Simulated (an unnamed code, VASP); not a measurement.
# In11Ga5O24 (partly crystallised 69In2O3-31Ga2O3 (mol %)) in two plane-wave programs

Wanted: the spread between two codes on one cell, functional and k mesh. Of the first pair: The structure shown is the start of the unnamed-code relaxation below; VASP solves that cell, so the two are compared at the walk's first step.

Calculated with the unnamed code; plane waves, with VASP 6.6.1 beside it; PBE.

## (1) Starting point

The cell holds 80 atoms: 22 In, 10 Ga and 48 O. Its edges and angles: a = 10.111 Å, b = 9.656 Å, c = 10.440 Å, α = 90.0°, β = 89.8°, γ = 90.2°. As first built, before any earlier steps moved the atoms or strained the cell (in the runner's words): 80 atoms (22 Sc, 10 Fe, 48 O) placed at random at 3.87 g/cm^3, melted at 5000 K for 10 ps at fixed volume with the Morse and Coulomb pair potential with partial charges (Pedone, Malavasi, Menziani, Cormack and Segre, J. Phys. Chem. B 110, 11780 (2006)). Quenched from 5000 K to 300 K at 20 K/ps and fixed volume, held 10 ps at zero pressure, then minimised at fixed cell. Then Sc was replaced by In, Fe was replaced by Ga and the cell scaled by 1.027 (the potential has no terms for the new elements, so the cell is a start for a DFT relaxation).

## (2) the unnamed code: relaxation, PBE

The unnamed code runs on its default PAW (the set named soft_2) files.

The two programs are compared at the cell with which this relaxation starts, whose forces are those of its first step.

Input file input.yaml:

```yaml
crystal:
  lattice:
    - [10.11047, -0.0202, 0.01569]
    - [-0.0202, 9.65634, -0.00223]
    - [0.01569, -0.00223, 10.4396]
  atoms:
    - { symbol: In, position: [0.77554, 0.65522, 0.02313] }
    - { symbol: In, position: [0.49644, 0.95401, 0.70884] }
    - { symbol: In, position: [0.78489, 0.46223, 0.26488] }
    - { symbol: In, position: [0.12147, 0.61504, 0.17678] }
    - { symbol: In, position: [0.76896, 0.11948, 0.22627] }
    - { symbol: In, position: [0.28162, 0.11441, 0.93701] }
    - { symbol: In, position: [0.77749, 0.45692, 0.74562] }
    - { symbol: In, position: [0.78542, 0.12226, 0.77289] }
    - { symbol: In, position: [0.66037, 0.80675, 0.42589] }
    - { symbol: In, position: [0.29499, 0.7886, 0.47131] }
    - { symbol: In, position: [0.02501, 0.29287, 0.04232] }
    - { symbol: In, position: [0.49538, 0.64287, 0.19114] }
    - { symbol: In, position: [0.29288, 0.96115, 0.20554] }
    - { symbol: In, position: [0.78097, 0.79619, 0.75681] }
    - { symbol: In, position: [0.50088, 0.29651, 0.71515] }
    - { symbol: In, position: [0.06458, 0.28337, 0.7482] }
    - { symbol: In, position: [0.2485, 0.13006, 0.48357] }
    - { symbol: In, position: [0.25278, 0.46281, 0.49321] }
    - { symbol: In, position: [0.97296, 0.94679, 0.35605] }
    - { symbol: In, position: [0.54366, 0.14366, 0.4414] }
    - { symbol: In, position: [0.01358, 0.94213, 0.01008] }
    - { symbol: In, position: [0.99106, 0.64039, 0.50645] }
    - { symbol: Ga, position: [0.94538, 0.29004, 0.47688] }
    - { symbol: Ga, position: [0.04689, 0.58288, 0.79346] }
    - { symbol: Ga, position: [0.31058, 0.46772, 0.94257] }
    - { symbol: Ga, position: [0.60236, 0.31294, 0.02387] }
    - { symbol: Ga, position: [0.28979, 0.77504, 0.939] }
    - { symbol: Ga, position: [0.54088, 0.46645, 0.44578] }
    - { symbol: Ga, position: [0.5827, 0.95006, 0.01847] }
    - { symbol: Ga, position: [0.08254, 0.93708, 0.70426] }
    - { symbol: Ga, position: [0.50026, 0.62448, 0.71346] }
    - { symbol: Ga, position: [0.33289, 0.32519, 0.20913] }
    - { symbol: O, position: [0.41025, 0.77488, 0.79457] }
    - { symbol: O, position: [0.1296, 0.7899, 0.60203] }
    - { symbol: O, position: [0.40085, 0.29618, 0.53236] }
    - { symbol: O, position: [0.16466, 0.81035, 0.10599] }
    - { symbol: O, position: [0.66005, 0.95704, 0.85494] }
    - { symbol: O, position: [0.60875, 0.47233, 0.61933] }
    - { symbol: O, position: [0.39616, 0.94071, 0.0232] }
    - { symbol: O, position: [0.63184, 0.60957, 0.34916] }
    - { symbol: O, position: [0.15654, 0.62853, 0.38144] }
    - { symbol: O, position: [0.12708, 0.29673, 0.44152] }
    - { symbol: O, position: [0.62389, 0.12842, 0.08247] }
    - { symbol: O, position: [0.4186, 0.472, 0.79996] }
    - { symbol: O, position: [0.35788, 0.62119, 0.04941] }
    - { symbol: O, position: [0.11833, 0.47618, 0.6525] }
    - { symbol: O, position: [0.19415, 0.31348, 0.90147] }
    - { symbol: O, position: [0.14212, 0.11033, 0.6551] }
    - { symbol: O, position: [0.3977, 0.98017, 0.52911] }
    - { symbol: O, position: [0.89352, 0.46422, 0.43311] }
    - { symbol: O, position: [0.41345, 0.12576, 0.79774] }
    - { symbol: O, position: [0.66895, 0.29891, 0.85542] }
    - { symbol: O, position: [0.64014, 0.32082, 0.36604] }
    - { symbol: O, position: [0.88036, 0.28361, 0.65019] }
    - { symbol: O, position: [0.64162, 0.99446, 0.33943] }
    - { symbol: O, position: [0.36108, 0.15721, 0.29398] }
    - { symbol: O, position: [0.91065, 0.77644, 0.91999] }
    - { symbol: O, position: [0.17285, 0.40742, 0.15032] }
    - { symbol: O, position: [0.89986, 0.95776, 0.69131] }
    - { symbol: O, position: [0.91471, 0.59649, 0.16196] }
    - { symbol: O, position: [0.61612, 0.78765, 0.62158] }
    - { symbol: O, position: [0.95616, 0.13988, 0.90107] }
    - { symbol: O, position: [0.39604, 0.46693, 0.31492] }
    - { symbol: O, position: [0.62187, 0.12762, 0.6327] }
    - { symbol: O, position: [0.67497, 0.62323, 0.83734] }
    - { symbol: O, position: [0.866, 0.78903, 0.43085] }
    - { symbol: O, position: [0.88696, 0.13444, 0.39851] }
    - { symbol: O, position: [0.15531, 0.10286, 0.0936] }
    - { symbol: O, position: [0.1722, 0.95619, 0.37589] }
    - { symbol: O, position: [0.64677, 0.48402, 0.10229] }
    - { symbol: O, position: [0.40234, 0.61037, 0.54474] }
    - { symbol: O, position: [0.89697, 0.96031, 0.17291] }
    - { symbol: O, position: [0.41472, 0.32072, 0.04436] }
    - { symbol: O, position: [0.40669, 0.80435, 0.30003] }
    - { symbol: O, position: [0.63225, 0.78962, 0.10079] }
    - { symbol: O, position: [0.17045, 0.92431, 0.86444] }
    - { symbol: O, position: [0.17937, 0.61654, 0.90157] }
    - { symbol: O, position: [0.9487, 0.4398, 0.8751] }
    - { symbol: O, position: [0.90322, 0.63078, 0.687] }
    - { symbol: O, position: [0.85548, 0.29606, 0.15191] }
kpoints:
  mp_grid: { grid: [1, 1, 1] }
hamiltonian:
  xc: pbe
scf:
  occupations: { method: gaussian, width: 0.025 }
output:
  forces: true
  eigenvalues: true
  stress: true
relax:
  f_tol: 0.05
  max_steps: 70
```

Command:

```
$ dft run input.yaml --threads 4 --pin off --max-ram 8192MiB --backend cpu --events-out ev --progress --plain --runs-dir out
```

Numbers of over 12 decimals in the logs are rounded to 6 here.

What it wrote:

```text
Warning: output.stress: scf.convergence.dr2_threshold = 1e-7 eV (the SCF's general default) is looser than the 8e-9 eV advised for a printed stress (1e-10 eV for each atom of the cell: 80). What an SCF threshold leaves in a stress goes as its square root, and in the free energy as the threshold itself, and one threshold admits the most on a small cell: [figures from the program's tests cut] Every solve of this run an [...]
Engine: dft, aarch64-unknown-linux-gnu
Pseudopotentials: kind: paw
Pseudopotential: In, paw, valence charge 13, recommended cutoff 420 eV (normal), In.paw
Pseudopotential: Ga, paw, valence charge 13, recommended cutoff 420 eV (normal), Ga.paw
Pseudopotential: O, paw, valence charge 6, recommended cutoff 420 eV (normal), O.paw
Functional definition: PBE
  parameter kappa = 0.804
  parameter beta = 0.066725
  exchange = pbe_x(kappa = kappa, mu = beta*pi^2/3)
  correlation = pbe_c(beta = beta)
Crystal: 80 atoms, lattice volume = 1019.213 Å³
Basis set: ecut = 420 eV, 19933 PW (Γ), exchange–correlation on 144×144×144 points (8 copies of the dense FFT grid, shifted against one another)
Bands: 432, of which v1, the nominal top of the filled ones, is band 352 counted from 1 (351 counted from 0)
Symmetry: 1 space group operations
Space group: P1 (ITA 1), of the structure as read, at distance tolerance 1.0e-4 Å
k-points: 1
Non-local potential: In, projectors of the file, l = 0: 2, l = 1: 2, l = 2: 2, l = 3: 2
Non-local potential: Ga, projectors of the file, l = 0: 2, l = 1: 2, l = 2: 3, l = 3: 1
Non-local potential: O, projectors of the file, l = 0: 2, l = 1: 2, l = 2: 1
PAW form: soft (Blöchl's): semilocal exchange-correlation on the pseudo side does not see the compensation charge
PAW one-centre angular grid: In, 590 points (default); XC on 64 Gauss nodes
PAW one-centre angular grid: Ga, 590 points (default); XC on 64 Gauss nodes
PAW one-centre angular grid: O, 110 points (default); XC on 64 Gauss nodes
Initial density: superposition of atomic densities (neutral atoms: chi_scale 0, normalization atom), corrected by the library's trained network
Initial wavefunctions: pseudopotential atomic-orbital guess
Functional: x = pbe(κ = 0.804, μ = 0.219515), c = pbe(β = 0.066725)
SCF iter   1: F=—  HF=-188223.441234 eV  |F-HF|=—  |Δ(HF+E_count)|=         —  Δρ=2.38e-3  dr2=8.04e-2  ethr=1.77e-3  ⟨swp⟩=6.0  Hψ=1603  notcnv=0
preconditioner: auto → Resta (q_TF=auto, 2.565 Å⁻¹)  ε∞=4.5  [insulator: Δε(μ)=1.220 eV  Ē_g=16.423 eV  σ=0.025 eV  W_gap=1.00  n_scr=274 (ndim 8)  ℏωp=30.9 eV  f_vac=0.050  D(μ)=0.00/eV (n_scr^D=0)  ε∞_Penn≈4.5]
SCF iter   2: F=—  HF=-188223.431757 eV  |F-HF|=—  |Δ(HF+E_count)|=   9.48e-3  Δρ=1.23e-3  dr2=1.59e-2  ethr=1.14e-5  ⟨swp⟩=2.0  Hψ=856  notcnv=0  defer=73
SCF iter   3: F=—  HF=-188223.433003 eV  |F-HF|=—  |Δ(HF+E_count)|=   1.25e-3  Δρ=5.01e-4  dr2=4.50e-3  ethr=2.25e-6  ⟨swp⟩=2.0  Hψ=503  notcnv=0  defer=73
SCF iter   4: F=—  HF=-188223.432765 eV  |F-HF|=—  |Δ(HF+E_count)|=   2.38e-4  Δρ=1.91e-4  dr2=3.65e-4  ethr=6.39e-7  ⟨swp⟩=2.0  Hψ=502  notcnv=0  defer=73
SCF iter   5: F=—  HF=-188223.432788 eV  |F-HF|=—  |Δ(HF+E_count)|=   2.30e-5  Δρ=1.02e-4  dr2=1.02e-4  ethr=5.19e-8  ⟨swp⟩=2.0  Hψ=677  notcnv=0  defer=73
SCF iter   6: F=-188223.432807 eV  HF=-188223.432808 eV  |F-HF|=5.45e-7  |Δ(HF+E_count)|=   1.96e-5  Δρ=3.42e-5  dr2=1.20e-5  ethr=8.88e-9  ⟨swp⟩=9.0  Hψ=2063  notcnv=0
SCF 1 converged in 6 iterations: F = -188223.432807 eV  dr2 = 1.20e-5
  greatest PAW one-centre occupation: 0.998 electrons in one spin orbital (limit 2), on the Ga atom at site 26 (counted from 0), in its partial waves of l = 2
relax step   1: F+E_penalty+E_count = -188223.43280722 eV  Δ(F+E_penalty+E_count) = +0.000e0 eV  max|allowed force component| = 2.509e-1 eV/Å  Δτ_max = 0.0000 Å  (6 SCF iters, dr2 threshold 6.25e-5 eV, accepted)
Initial density: handed on by an earlier stage of this run
Initial wavefunctions: those handed on with the density
iter 1 solved again at ethr=7.10e-6 eV; its pass at ethr=3.10e-3 eV (dr2=5.00e-2 eV) is discarded
[...]
--- Relaxed structure (7 steps of the walk, 6 accepted, 0 SCFs on fresh bases) ---
  F+E_penalty+E_count = -188223.57487598 eV   max|allowed force component| = 1.845e-2 eV/Å
  atoms:
    - { symbol: In, position: [0.778026, 0.650622, 0.018450] }
    - { symbol: In, position: [0.495962, 0.954089, 0.710564] }
    - { symbol: In, position: [0.787005, 0.464667, 0.264243] }
    - { symbol: In, position: [0.126594, 0.615094, 0.174696] }
    - { symbol: In, position: [0.767719, 0.120866, 0.227398] }
    - { symbol: In, position: [0.282689, 0.118201, 0.941073] }
    - { symbol: In, position: [0.775744, 0.456029, 0.743059] }
    - { symbol: In, position: [0.787290, 0.122929, 0.774338] }
    - { symbol: In, position: [0.656100, 0.804147, 0.422075] }
    - { symbol: In, position: [0.295973, 0.788710, 0.473529] }
    - { symbol: In, position: [0.023402, 0.293362, 0.042752] }
    - { symbol: In, position: [0.498160, 0.639329, 0.191033] }
    - { symbol: In, position: [0.297108, 0.960074, 0.207605] }
    - { symbol: In, position: [0.778682, 0.797074, 0.750453] }
    - { symbol: In, position: [0.500963, 0.295928, 0.715188] }
    - { symbol: In, position: [0.066788, 0.296685, 0.745311] }
    - { symbol: In, position: [0.246465, 0.130501, 0.483121] }
    - { symbol: In, position: [0.252460, 0.464927, 0.495869] }
    - { symbol: In, position: [0.972898, 0.938688, 0.349233] }
    - { symbol: In, position: [0.543155, 0.139941, 0.441394] }
    - { symbol: In, position: [0.014484, 0.942920, 0.0084502] }
    - { symbol: In, position: [0.993566, 0.638474, 0.507927] }
    - { symbol: Ga, position: [0.944147, 0.286853, 0.475304] }
    - { symbol: Ga, position: [0.032112, 0.603248, 0.807894] }
    - { symbol: Ga, position: [0.309146, 0.469095, 0.942310] }
    - { symbol: Ga, position: [0.602301, 0.311634, 0.024390] }
    - { symbol: Ga, position: [0.290025, 0.777325, 0.940478] }
    - { symbol: Ga, position: [0.541065, 0.459930, 0.444419] }
    - { symbol: Ga, position: [0.585256, 0.947612, 0.020246] }
    - { symbol: Ga, position: [0.083229, 0.942367, 0.704215] }
    - { symbol: Ga, position: [0.500248, 0.625166, 0.713106] }
    - { symbol: Ga, position: [0.330668, 0.323019, 0.209993] }
    - { symbol: O, position: [0.409380, 0.775129, 0.795912] }
    - { symbol: O, position: [0.129489, 0.792682, 0.603770] }
    - { symbol: O, position: [0.401376, 0.297514, 0.531658] }
    - { symbol: O, position: [0.164399, 0.814056, 0.108165] }
    - { symbol: O, position: [0.663994, 0.954564, 0.856434] }
    - { symbol: O, position: [0.609035, 0.469883, 0.617400] }
    - { symbol: O, position: [0.397780, 0.938594, 0.024135] }
    - { symbol: O, position: [0.633867, 0.604152, 0.349544] }
    - { symbol: O, position: [0.158735, 0.630985, 0.379970] }
    - { symbol: O, position: [0.126770, 0.298970, 0.440256] }
    - { symbol: O, position: [0.621397, 0.127238, 0.083135] }
    - { symbol: O, position: [0.417930, 0.472239, 0.799853] }
    - { symbol: O, position: [0.353787, 0.620321, 0.055166] }
    - { symbol: O, position: [0.116340, 0.489263, 0.654134] }
    - { symbol: O, position: [0.192306, 0.315942, 0.902216] }
    - { symbol: O, position: [0.143970, 0.117292, 0.657913] }
    - { symbol: O, position: [0.396918, 0.981372, 0.530417] }
    - { symbol: O, position: [0.893103, 0.462706, 0.433627] }
    - { symbol: O, position: [0.415286, 0.125984, 0.801149] }
    - { symbol: O, position: [0.669397, 0.298221, 0.855580] }
    - { symbol: O, position: [0.642757, 0.314820, 0.362572] }
    - { symbol: O, position: [0.880770, 0.283143, 0.649882] }
    - { symbol: O, position: [0.640018, 0.992130, 0.335520] }
    - { symbol: O, position: [0.363418, 0.155480, 0.295659] }
[...]
- { symbol: O, position: [0.412828, 0.318571, 0.043867] }
    - { symbol: O, position: [0.414950, 0.803946, 0.303770] }
    - { symbol: O, position: [0.637201, 0.786468, 0.101299] }
    - { symbol: O, position: [0.172151, 0.927448, 0.864958] }
    - { symbol: O, position: [0.179074, 0.617968, 0.904553] }
    - { symbol: O, position: [0.943331, 0.444720, 0.879372] }
    - { symbol: O, position: [0.895613, 0.629843, 0.682921] }
    - { symbol: O, position: [0.851282, 0.297361, 0.148609] }
```

Wall time 2.1 min (4 threads of Arm Neoverse V1, shared host); peak memory 1.6 GiB.

## (3) VASP: single point, PBE, start cell, pair 1

The same cell, functional, mesh and smearing now go to VASP, with its own data sets.

Lines of VASP's logs that name or quote its potential files are left out.

Input file INCAR:

```
SYSTEM = In11Ga5O24
PREC = Accurate
ENCUT = 520
EDIFF = 1E-06
NELM = 120
ISMEAR = 0
SIGMA = 0.025
LREAL = Auto
ALGO = Normal
GGA = PE
NBANDS = 408
LORBIT = 11
LWAVE = .FALSE.
LCHARG = .FALSE.
ISIF = 2
LASPH = .TRUE.
GGA_COMPAT = .FALSE.
EFERMI = MIDGAP
NCORE = 2
```

Input file POSCAR:

```
In11Ga5O24
1.0
   10.1104700000     -0.0202000000      0.0156900000
   -0.0202000000      9.6563400000     -0.0022300000
    0.0156900000     -0.0022300000     10.4396000000
In Ga O
22 10 48
Direct
    0.7755398588      0.6552190054      0.0231323919
    0.4964407370      0.9540062615      0.7088430858
    0.7848874590      0.4622295201      0.2648775707
    0.1214731092      0.6150413061      0.1767755114
    0.7689616077      0.1194798043      0.2262731745
    0.2816198799      0.1144096272      0.9370125788
    0.7774941149      0.4569193010      0.7456243580
    0.7854177934      0.1222605026      0.7728887540
    0.6603663517      0.8067538155      0.4258915967
    0.2949946783      0.7886020918      0.4713140461
    0.0250089399      0.2928748931      0.0423158666
    0.4953762637      0.6428660186      0.1911434478
    0.2928835439      0.9611482819      0.2055392944
    0.7809734472      0.7961881371      0.7568127156
    0.5008836175      0.2965111666      0.7151521472
    0.0645751096      0.2833654268      0.7482009580
    0.2484988301      0.1300594263      0.4835713136
    0.2527785827      0.4628053668      0.4932052914
    0.9729556331      0.9467922319      0.3560524994
    0.5436618195      0.1436637774      0.4413952945
    0.0135772987      0.9421268028      0.0100758568
    0.9910607188      0.6403926145      0.5064541106
    0.9453840097      0.2900436599      0.4768778231
    0.0468944482      0.5828830255      0.7934560764
    0.3105848712      0.4677212846      0.9425715489
    0.6023604111      0.3129364646      0.0238655517
    0.2897909690      0.7750397922      0.9389997240
    0.5408777298      0.4664520737      0.4457789395
    0.5827030299      0.9500609734      0.0184658440
    0.0825361354      0.9370773741      0.7042601911
    0.5002557061      0.6244805156      0.7134606287
    0.3328913226      0.3251947175      0.2091269895
    0.4102465740      0.7748752500      0.7945698306
    0.1295993364      0.7899018084      0.6020276704
    0.4008547551      0.2961768578      0.5323643687
    0.1646615974      0.8103549097      0.1059929069
    0.6600502454      0.9570437185      0.8549444441
    0.6087475368      0.4723298699      0.6193342702
    0.3961574921      0.9407139883      0.0231984062
    0.6318435362      0.6095727632      0.3491556882
    0.1565418417      0.6285313844      0.3814365956
    0.1270827754      0.2967326810      0.4415176621
    0.6238879206      0.1284219956      0.0824741925
    0.4186039910      0.4720048917      0.7999621321
    0.3578837342      0.6211918228      0.0494147345
    0.1183309124      0.4761788993      0.6524967687
    0.1941540011      0.3134761392      0.9014667971
    0.1421249651      0.1103349514      0.6551032708
    0.3976964016      0.9801657142      0.5291147087
    0.8935174941      0.4642250473      0.4331119902
    0.4134549536      0.1257651193      0.7977406556
    0.6689517393      0.2989145388      0.8554226912
    0.6401420959      0.3208200137      0.3660362082
    0.8803574358      0.2836098504      0.6501896281
    0.6416182754      0.9944572815      0.3394335654
    0.3610774888      0.1572075269      0.2939753695
    0.9106450417      0.7764377198      0.9199915165
    0.1728476940      0.4074242146      0.1503215234
    0.8998592542      0.9577561252      0.6913116407
    0.9147060456      0.5964928978      0.1619581633
    0.6161195185      0.7876516099      0.6215841170
    0.9561561211      0.1398794719      0.9010699492
    0.3960439861      0.4669266366      0.3149188969
    0.6218653471      0.1276231574      0.6326992923
    0.6749687536      0.6232280179      0.8373404669
    0.8660011295      0.7890312491      0.4308471572
    0.8869580823      0.1344407126      0.3985098500
    0.1553052536      0.1028594585      0.0936044137
    0.1721994510      0.9561921661      0.3758889708
    0.6467723451      0.4840232325      0.1022866311
    0.4023435643      0.6103701926      0.5447381466
    0.8969697176      0.9603125375      0.1729058625
    0.4147168740      0.3207194657      0.0443607319
    0.4066913195      0.8043507411      0.3000318705
    0.6322523868      0.7896155549      0.1007932107
    0.1704478694      0.9243119799      0.8644379946
    0.1793693526      0.6165414400      0.9015729130
    0.9486951198      0.4397955245      0.8751001684
    0.9032184041      0.6307749135      0.6870028671
    0.8554792142      0.2960562108      0.1519059865
```

Input file KPOINTS:

```
Automatic mesh
0
Gamma
1 1 1
0 0 0
```

The projector-augmented-wave data sets are In_d, Ga_d and O (PBE family, release 64).

Command:

```
$ mpirun -np 8 vasp_gam
```

What it wrote:

```text
[banner, memory and clock lines left out]
running    8 mpi-ranks, on    1 nodes
[...]
LDA part: xc-table for (Slater+PW92), standard interpolation
 POSCAR, INCAR and KPOINTS ok, starting setup
[...]
entering main loop
       N       E                     dE             d eps       ncg     rms          rms(c)
DAV:   1     0.187255660877E+05    0.18726E+05   -0.27851E+05   816   0.308E+03
DAV:   2     0.498571673313E+04   -0.13740E+05   -0.13097E+05   816   0.959E+02
DAV:   3     0.404297577366E+03   -0.45814E+04   -0.43246E+04   960   0.408E+02
DAV:   4    -0.456837527675E+03   -0.86114E+03   -0.83667E+03  1072   0.181E+02
[...]
DAV:  19    -0.446761185754E+03    0.28953E-05   -0.21497E-05  1224   0.331E-02    0.111E-02
DAV:  20    -0.446761185867E+03   -0.11240E-06   -0.15882E-05  1064   0.184E-02    0.518E-03
DAV:  21    -0.446761186065E+03   -0.19799E-06   -0.45052E-06   664   0.145E-02
   1 F= -.44676119E+03 E0= -.44676119E+03  d E =0.000000E+00
```

From OUTCAR (step 3):

```text
  FREE ENERGIE OF THE ION-ELECTRON SYSTEM (eV)
  ---------------------------------------------------
  free  energy   TOTEN  =      -446.7611860646 eV

  energy  without entropy=     -446.7611860646  energy(sigma->0) =     -446.76118606

[... 1 further part left out ...]
```

The run ends at a pressure of 5.44 GPa, with forces up to 0.34 eV/Å.

## (4) Comparison

Known differences besides the potentials themselves: the cutoff is 420 eV in the unnamed code and 520 eV in VASP (PREC = Accurate, projectors in real space). Total energies have different zeros and are not compared.

Forces on 7 of the 80 atoms, those with the largest forces and the largest differences (eV/Å; atoms numbered as in POSCAR):

| atom | unnamed code x, y, z | VASP x, y, z |
| --- | --- | --- |
| Ga24 | -0.017, 0.234, -0.009 | 0.011, 0.294, 0.030 |
| O53 | 0.135, -0.093, -0.123 | 0.169, -0.103, -0.160 |
| O59 | -0.018, 0.076, -0.184 | -0.012, 0.085, -0.214 |
| O65 | -0.215, -0.022, 0.120 | -0.251, -0.021, 0.143 |
| O68 | -0.100, 0.084, 0.234 | -0.116, 0.094, 0.271 |
| O72 | -0.077, -0.139, -0.118 | -0.084, -0.159, -0.149 |
| O78 | -0.104, -0.088, 0.251 | -0.117, -0.123, 0.297 |

The forces differ by 15 meV/Å r.m.s., which is 18.5 % of the r.m.s. force of 0.080 eV/Å (both taken over all components).

[end of part 1 of 2]

[Lines on the potential files, build, host, timing and source positions are cut from VASP's logs without a mark.]

[Logs are printed without paths, hosts, clocks, repeated set-up lines and the standing remarks that a program may print on its own settings, such as how far it seeks lower states.]

[Hosts, paths, dates, database ids (printed as entryN), source tags and the programs' standing remarks are cut or masked in the printed files.]

[VASP runs that did not converge can be left out without a line of their own.]
